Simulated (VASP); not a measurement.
# SrIr2 (P-3m1) in VASP: single point with PBE

Aim: the single point of SrIr2 with PBE.

All numbers are computed with VASP 6.6.1; they aren't measurements. Logs are shortened: lines on timing, memory, paths and dates and some standing lists are left out, and cuts for length are marked.

**1. The cell of the first run**

Symmetry: P-3m1, No. 164, trigonal system. Conventional cell: a = 3.358 Å, b = 3.358 Å, c = 5.495 Å, α = 90.00°, β = 90.00°, γ = 120.00°. Sr (site symmetry -3m) has 6 Ir at 2.37 Å within 3.1 Å. Within 3.1 Å of Ir (site symmetry 3m) lie 3 Sr at 2.37 Å.

The cell was generated, and may not be a known phase.

**2. Single point, PBE**

Input file INCAR:

```
SYSTEM = SrIr2
  ALGO = Normal
  EDIFF = 1E-6
  ENCUT = 500
  GGA = PE
  GGA_COMPAT = .FALSE.
  ISIF = 2
  ISMEAR = 0
  LASPH = .TRUE.
  LCHARG = .FALSE.
  LREAL = .FALSE.
  LWAVE = .FALSE.
  NBANDS = 21
  NELM = 120
  PREC = Accurate
  SIGMA = 0.1
```

Input file KPOINTS:

```
k-points
0
G
  6 6 4
  0 0 0
```

Input file POSCAR:

```
SrIr2
1.0
    3.3582271500      0.0000000000      0.0000000000
   -1.6791135700      2.9083100200      0.0000000000
    0.0000000000      0.0000000000      5.4951172700
Sr Ir
1 2
Direct
    0.0000000000      0.0000000000      0.0000000000
    0.6666666700      0.3333333300      0.7528510100
    0.3333333300      0.6666666700      0.2471489900
```

Potentials or basis: VASP PAW PBE potentials, release 64 (Sr_sv, Ir).

The run is started by

```bash
$ cat potpaw_PBE.64/Sr_sv/POTCAR potpaw_PBE.64/Ir/POTCAR > POTCAR
$ mpirun -np 1 vasp_std > vasp.out
```

OUTCAR:

```text
SYSTEM = SrIr2
   EDIFF = 1E-6
   ENCUT = 500
   GGA = PE
   ISIF = 2
   ISMEAR = 0
   LASPH = .TRUE.
   LREAL = .FALSE.
   NELM = 120
   PREC = Accurate

 ion  position               nearest neighbor table
   1  0.000  0.000  0.000-   2 2.37   3 2.37   3 2.37   2 2.37   2 2.37   3 2.37   2 4.11   3 4.11
                             2 4.11   3 4.11   3 4.11   2 4.11
   2  0.667  0.333  0.753-   1 2.37   1 2.37   1 2.37   3 3.34   3 3.34   3 3.34   3 3.39   3 3.39
                             3 3.39   1 4.11   1 4.11   1 4.11
   3  0.333  0.667  0.247-   1 2.37   1 2.37   1 2.37   2 3.34   2 3.34   2 3.34   2 3.39   2 3.39
                             2 3.39   1 4.11   1 4.11   1 4.11

  LATTYP: Found a hexagonal cell.
 ALAT       =     3.3582271500
 C/A-ratio  =     1.6363149437

  Lattice vectors:

 A1 = (   3.3582271500,   0.0000000000,   0.0000000000)
 A2 = (  -1.6791135700,   2.9083100200,   0.0000000000)
 A3 = (   0.0000000000,   0.0000000000,   5.4951172700)

Analysis of symmetry for initial positions (statically):
=====================================================================
 Subroutine PRICEL returns:
 Original cell was already a primitive cell.

 Routine SETGRP: Setting up the symmetry group for a
 hexagonal supercell.

 Subroutine GETGRP returns: Found 12 space group operations
 (whereof 12 operations were pure point group operations)
 out of a pool of 24 trial point group operations.

The static configuration has the point symmetry D_3d.

Analysis of symmetry for dynamics (positions and initial velocities):
=====================================================================
 Subroutine PRICEL returns:
 Original cell was already a primitive cell.

 Routine SETGRP: Setting up the symmetry group for a
 hexagonal supercell.

 Subroutine GETGRP returns: Found 12 space group operations
 (whereof 12 operations were pure point group operations)
 out of a pool of 24 trial point group operations.

The dynamic configuration has the point symmetry D_3d.

 Subroutine INISYM returns: Found 12 space group operations
 (whereof 12 operations are pure point group operations),
 and found     1 'primitive' translations

----------------------------------------------------------------------------------------

                                     Primitive cell

  volume of cell :      53.6695

  direct lattice vectors                    reciprocal lattice vectors
     3.358227150  0.000000000  0.000000000     0.297776164  0.171921148  0.000000000
    -1.679113570  2.908310020  0.000000000     0.000000000  0.343842298  0.000000000
     0.000000000  0.000000000  5.495117270     0.000000000  0.000000000  0.181979738

  length of vectors
     3.358227150  3.358227144  5.495117270     0.343842297  0.343842298  0.181979738

  position of ions in fractional coordinates (direct lattice)
     0.000000000  0.000000000  0.000000000
     0.666666670  0.333333330  0.752851010
     0.333333330  0.666666670  0.247148990

  ion indices of the primitive-cell ions
   primitive index   ion index
                 1           1
                 2           2
                 3           3

----------------------------------------------------------------------------------------

 KPOINTS: k-points

Automatic generation of k-mesh.
 Grid dimensions read from file:
 generate k-points for:    6    6    4

 Generating k-lattice:

  Cartesian coordinates                     Fractional coordinates (reciprocal lattice)
     0.049629361  0.028653525  0.000000000     0.166666667  0.000000000  0.000000000
     0.000000000  0.057307050  0.000000000     0.000000000  0.166666667  0.000000000
     0.000000000  0.000000000  0.045494934     0.000000000  0.000000000  0.250000000

  Length of vectors
     0.057307050  0.057307050  0.045494934

  Shift w.r.t. Gamma in fractional coordinates (k-lattice)
     0.000000000  0.000000000  0.000000000

 Subroutine IBZKPT returns following result:
 ===========================================

 Found     24 irreducible k-points:

 Following reciprocal coordinates:
            Coordinates               Weight
  0.000000  0.000000  0.000000      1.000000
  0.166667  0.000000  0.000000      6.000000
  0.333333  0.000000  0.000000      6.000000
  0.500000  0.000000  0.000000      3.000000
  0.166667  0.166667  0.000000      6.000000
  0.333333  0.166667  0.000000     12.000000
[... 16 lines left out ...]
  0.333333  0.166667  0.500000     12.000000
  0.333333  0.333333  0.500000      2.000000
   k-points           NKPTS =     24   k-points in BZ     NKDIM =     24   number of bands    NBANDS=     21
   number of dos      NEDOS =    301   number of ions     NIONS =      3
   total plane-waves  NPLWV =  23040
   dimension x,y,z NGX =    24 NGY =   24 NGZ =   40
   dimension x,y,z NGXF=    48 NGYF=   48 NGZF=   80
   ions per type =               1   2
   NGX,Y,Z   is equivalent  to a cutoff of  11.88, 11.88, 12.10 a.u.
   NGXF,Y,Z  is equivalent  to a cutoff of  23.76, 23.76, 24.20 a.u.
 SYSTEM =  SrIr2
   PREC   = accura    normal or accurate (medium, high low for compatibility)
   ISTART =      0    job   : 0-new  1-cont  2-samecut
   ICHARG =      2    charge: 1-file 2-atom 10-const
   ISPIN  =      1    spin polarized calculation?
   LNONCOLLINEAR =      F non collinear calculations
   LSORBIT =      F    spin-orbit coupling
   LASPH  =      T    aspherical Exc in radial PAW
   ENCUT  =  500.0 eV  36.75 Ry    6.06 a.u.   6.12  6.12 10.02*2*pi/ulx,y,z
   NELM   =    120;   NELMIN=  2; NELMDL= -5     # of ELM steps
   EDIFF  = 0.1E-05   stopping-criterion for ELM
   LREAL  =      F    real-space projection
[... 7 lines left out ...]
   TEBEG  =    0.0;   TEEND  =   0.0 temperature during run
   PSTRESS=    0.0 pullay stress
   NELECT =      28.0000    total number of electrons
   NUPDOWN=      -1.0000    fix difference up-down
   EMIN   =  10.00;   EMAX   =-10.00  energy-range for DOS
   EFERMI =   0.00;   METHOD = LEGACY
   ISMEAR =     0;   SIGMA  =   0.10  broadening in eV -4-tet -1-fermi 0-gaus
   EFERMI_NEDOS =   21; number of points for ismear=-14 and -15
   IALGO  =     38    algorithm
   IMIX   =      4    mixing-type and parameters
     AMIX     =   0.40;   BMIX     =  1.00
     AMIX_MAG =   1.60;   BMIX_MAG =  1.00
  volume/ion in A,a.u.               =      17.89       120.73
  Fermi-wavevector in a.u.,A,eV,Ry     =   1.317908  2.490484 23.631690  1.736880
  Thomas-Fermi vector in A             =   2.447915
   LORBIT       =      0    0 simple, 1 ext, 2 COOP (PROOUT), +10 PAW based schemes
   GGA     = PE    functional components
   LHFCALC =     F    Hartree Fock is set to
   AEXX    =    0.0000 exact exchange contribution
   IVDW    =     0    specifies the selected vdW correction
   LEPSILON=     F    determine dielectric tensor
   LRPA    =     F    only Hartree local field effects (RPA)
 non-spin polarized calculation
 Gauss-broadening in eV      SIGMA  =   0.10
  energy-cutoff  :      500.00
  volume of cell :       53.67
 maximum number of plane-waves:      1380
   NGX = 13   NGY = 13   NGZ = 21

 number of electron      28.0000003 magnetization

 Free energy of the ion-electron system (eV)
  ---------------------------------------------------
  ext. energy  EPLUGINS =         0.00000000
  ---------------------------------------------------
  free energy    TOTEN  =        -8.15329479 eV

  energy without entropy =       -8.13969047  energy(sigma->0) =       -8.14649263

 E-fermi :   5.8435     XC(G=0): -12.0084

 val. band max:        5.7603531692   @ k =   0.5000   0.0000   0.0000
 cond. band min:       5.8701014092   @ k =   0.3333   0.0000   0.2500
 fundamental gap:      0.1097482399
 Fermi energy:         5.8435458076

 k-point     1 :       0.0000    0.0000    0.0000
  band No.  band energies     occupation
      1     -28.1682      2.00000
      2     -11.1125      2.00000
      3     -10.3519      2.00000
      4     -10.3519      2.00000
      5       0.3239      2.00000
      6       2.2119      2.00000
[... 13 lines left out ...]
     20      16.3616      0.00000
     21      16.5078      0.00000

 k-point     2 :       0.1667    0.0000    0.0000
  band No.  band energies     occupation
      1     -28.1212      2.00000
      2     -11.0239      2.00000
      3     -10.7254      2.00000
      4     -10.4219      2.00000
      5       1.0723      2.00000
      6       1.8491      2.00000
[... 13 lines left out ...]
     20      15.1256      0.00000
     21      15.6915      0.00000

 k-point     3 :       0.3333    0.0000    0.0000
  band No.  band energies     occupation
      1     -28.0261      2.00000
      2     -11.3740      2.00000
      3     -10.8596      2.00000
      4     -10.5582      2.00000
      5       0.9877      2.00000
      6       2.3885      2.00000
[... 13 lines left out ...]
     20      13.2715      0.00000
     21      14.3737      0.00000

 k-point     4 :       0.5000    0.0000    0.0000
  band No.  band energies     occupation
      1     -27.9782      2.00000
      2     -11.6620      2.00000
      3     -10.7847      2.00000
      4     -10.6246      2.00000
      5       0.6591      2.00000
      6       3.3063      2.00000
[... 13 lines left out ...]
     20      13.0296      0.00000
     21      14.1033      0.00000

 k-point     5 :       0.1667    0.1667    0.0000
  band No.  band energies     occupation
      1     -28.0501      2.00000
      2     -11.1566      2.00000
      3     -10.8988      2.00000
      4     -10.5986      2.00000
      5       1.6216      2.00000
      6       1.9347      2.00000
[... 13 lines left out ...]
     20      13.6192      0.00000
     21      14.5767      0.00000

 k-point     6 :       0.3333    0.1667    0.0000
  band No.  band energies     occupation
      1     -27.9785      2.00000
      2     -11.5002      2.00000
      3     -10.8156      2.00000
      4     -10.7837      2.00000
      5       1.2795      2.00000
      6       2.5187      2.00000
[... 13 lines left out ...]
     20      13.0408      0.00000
     21      13.8124      0.00000

 k-point     7 :       0.3333    0.3333    0.0000
  band No.  band energies     occupation
      1     -27.9547      2.00000
      2     -11.2588      2.00000
      3     -11.2588      2.00000
      4     -10.7467      2.00000
      5       2.3218      2.00000
      6       2.3218      2.00000
[... 13 lines left out ...]
     20      12.1009      0.00000
     21      12.1009      0.00000
[... 291 lines left out ...]
      1     -28.0261      2.00000
      2     -11.3653      2.00000
      3     -10.8667      2.00000
      4     -10.5570      2.00000
      5       1.2007      2.00000
      6       2.0991      2.00000
[... 13 lines left out ...]
     20      12.8758      0.00000
     21      14.5136      0.00000

 k-point    21 :       0.5000    0.0000    0.5000
  band No.  band energies     occupation
      1     -27.9783      2.00000
      2     -11.6584      2.00000
      3     -10.7872      2.00000
      4     -10.6218      2.00000
      5       0.9212      2.00000
      6       2.9621      2.00000
[... 13 lines left out ...]
     20      11.7165      0.00000
     21      15.6107      0.00000

 k-point    22 :       0.1667    0.1667    0.5000
  band No.  band energies     occupation
      1     -28.0498      2.00000
      2     -11.1444      2.00000
      3     -10.9100      2.00000
      4     -10.6019      2.00000
      5       1.7393      2.00000
      6       2.0086      2.00000
[... 13 lines left out ...]
     20      13.7384      0.00000
     21      14.2223      0.00000

 k-point    23 :       0.3333    0.1667    0.5000
  band No.  band energies     occupation
      1     -27.9785      2.00000
      2     -11.4970      2.00000
      3     -10.8193      2.00000
      4     -10.7876      2.00000
      5       1.5752      2.00000
      6       2.9555      2.00000
[... 13 lines left out ...]
     20      12.7782      0.00000
     21      15.0909      0.00000

 k-point    24 :       0.3333    0.3333    0.5000
  band No.  band energies     occupation
      1     -27.9546      2.00000
      2     -11.2637      2.00000
      3     -11.2637      2.00000
      4     -10.7516      2.00000
      5       2.8628      2.00000
      6       2.8628      2.00000
[... 13 lines left out ...]
     20      12.4899      0.00000
     21      15.0510      0.00000

------------------------ aborting loop because EDIFF is reached ----------------------------------------

  FORCE on cell =-STRESS in cart. coord.  units (eV):
  Direction    XX          YY          ZZ          XY          YZ          ZX
  --------------------------------------------------------------------------------------
  -------------------------------------------------------------------------------------
  Total       17.1905393     17.1905393     17.8787204      0.0000000     -0.0000000     -0.0000000
  in kB      513.1831061    513.1831049    533.7271327      0.0000009     -0.0000000     -0.0000000
  external PRESSURE =     520.0311145 kB  Pullay stress =       0.0000000 kB

 VOLUME and BASIS-vectors are now :
 -----------------------------------------------------------------------------
  energy-cutoff  :      500.00
  volume of cell :       53.67
      direct lattice vectors                 reciprocal lattice vectors
     3.358227150  0.000000000  0.000000000     0.297776164  0.171921148  0.000000000
    -1.679113570  2.908310020  0.000000000     0.000000000  0.343842298  0.000000000
     0.000000000  0.000000000  5.495117270     0.000000000  0.000000000  0.181979738

 POSITION                                       TOTAL-FORCE (eV/Angst)
 -----------------------------------------------------------------------------------
      0.00000      0.00000      0.00000        -0.000000      0.000000      0.000000
      1.67911      0.96944      4.13700         0.000000     -0.000000     -9.445668
     -0.00000      1.93887      1.35811        -0.000000      0.000000      9.445668
 -----------------------------------------------------------------------------------
    total drift:                                0.000000      0.000000      0.000000

  FREE ENERGIE OF THE ION-ELECTRON SYSTEM (eV)
  ---------------------------------------------------
  free  energy   TOTEN  =        -8.1532947889 eV

  energy  without entropy=       -8.1396904652  energy(sigma->0) =       -8.14649263
```

Wall time 40 s (1 thread of Intel Xeon 8259CL, shared host); peak memory 0.18 GiB.

What came out:

```
Free energy            : -8.1533 eV
Pressure               : 52.0 GPa
Largest force          : 9.446 eV/Å
Band gap on the k mesh : zero (bands 14 and 15 overlap by 0.94 eV)
```

Forces on the atoms (eV/Å):
```
Sr   0.000  0.000  0.000
Ir   0.000  0.000 -9.446
Ir   0.000  0.000  9.446
```

Stress tensor (GPa, compression positive):
```
51.32  0.00  0.00
 0.00 51.32  0.00
 0.00  0.00 53.37
```

Levels at points of the mesh, in eV from the Fermi level:
```csv
k point,band 11,band 12,band 13,band 14,band 15,band 16,band 17,band 18
"(0.00, 0.00, 0.00)",-2.64,-1.48,-1.48,0.45,0.45,0.86,3.10,7.29
"(0.50, 0.00, 0.00)",-1.14,-0.70,-0.17,-0.16,-0.08,1.52,2.75,6.35
"(0.00, 0.00, 0.50)",-2.96,-1.89,-1.17,-1.17,-0.26,-0.26,6.20,7.57
"(0.50, 0.00, 0.50)",-0.65,-0.38,-0.33,-0.14,0.54,1.31,3.92,4.40
```

Caveat: the k points lie up to 0.36 Å⁻¹ apart, too coarse for converged energies and pressures of a metal; spin-orbit coupling is left out, which moves the levels of the heavy elements; forces of over 1 eV/Å act on the atoms, so gaps and moduli don't describe the material at rest.

The gap in the log of VASP goes by the Fermi energy; the results here count the filled bands.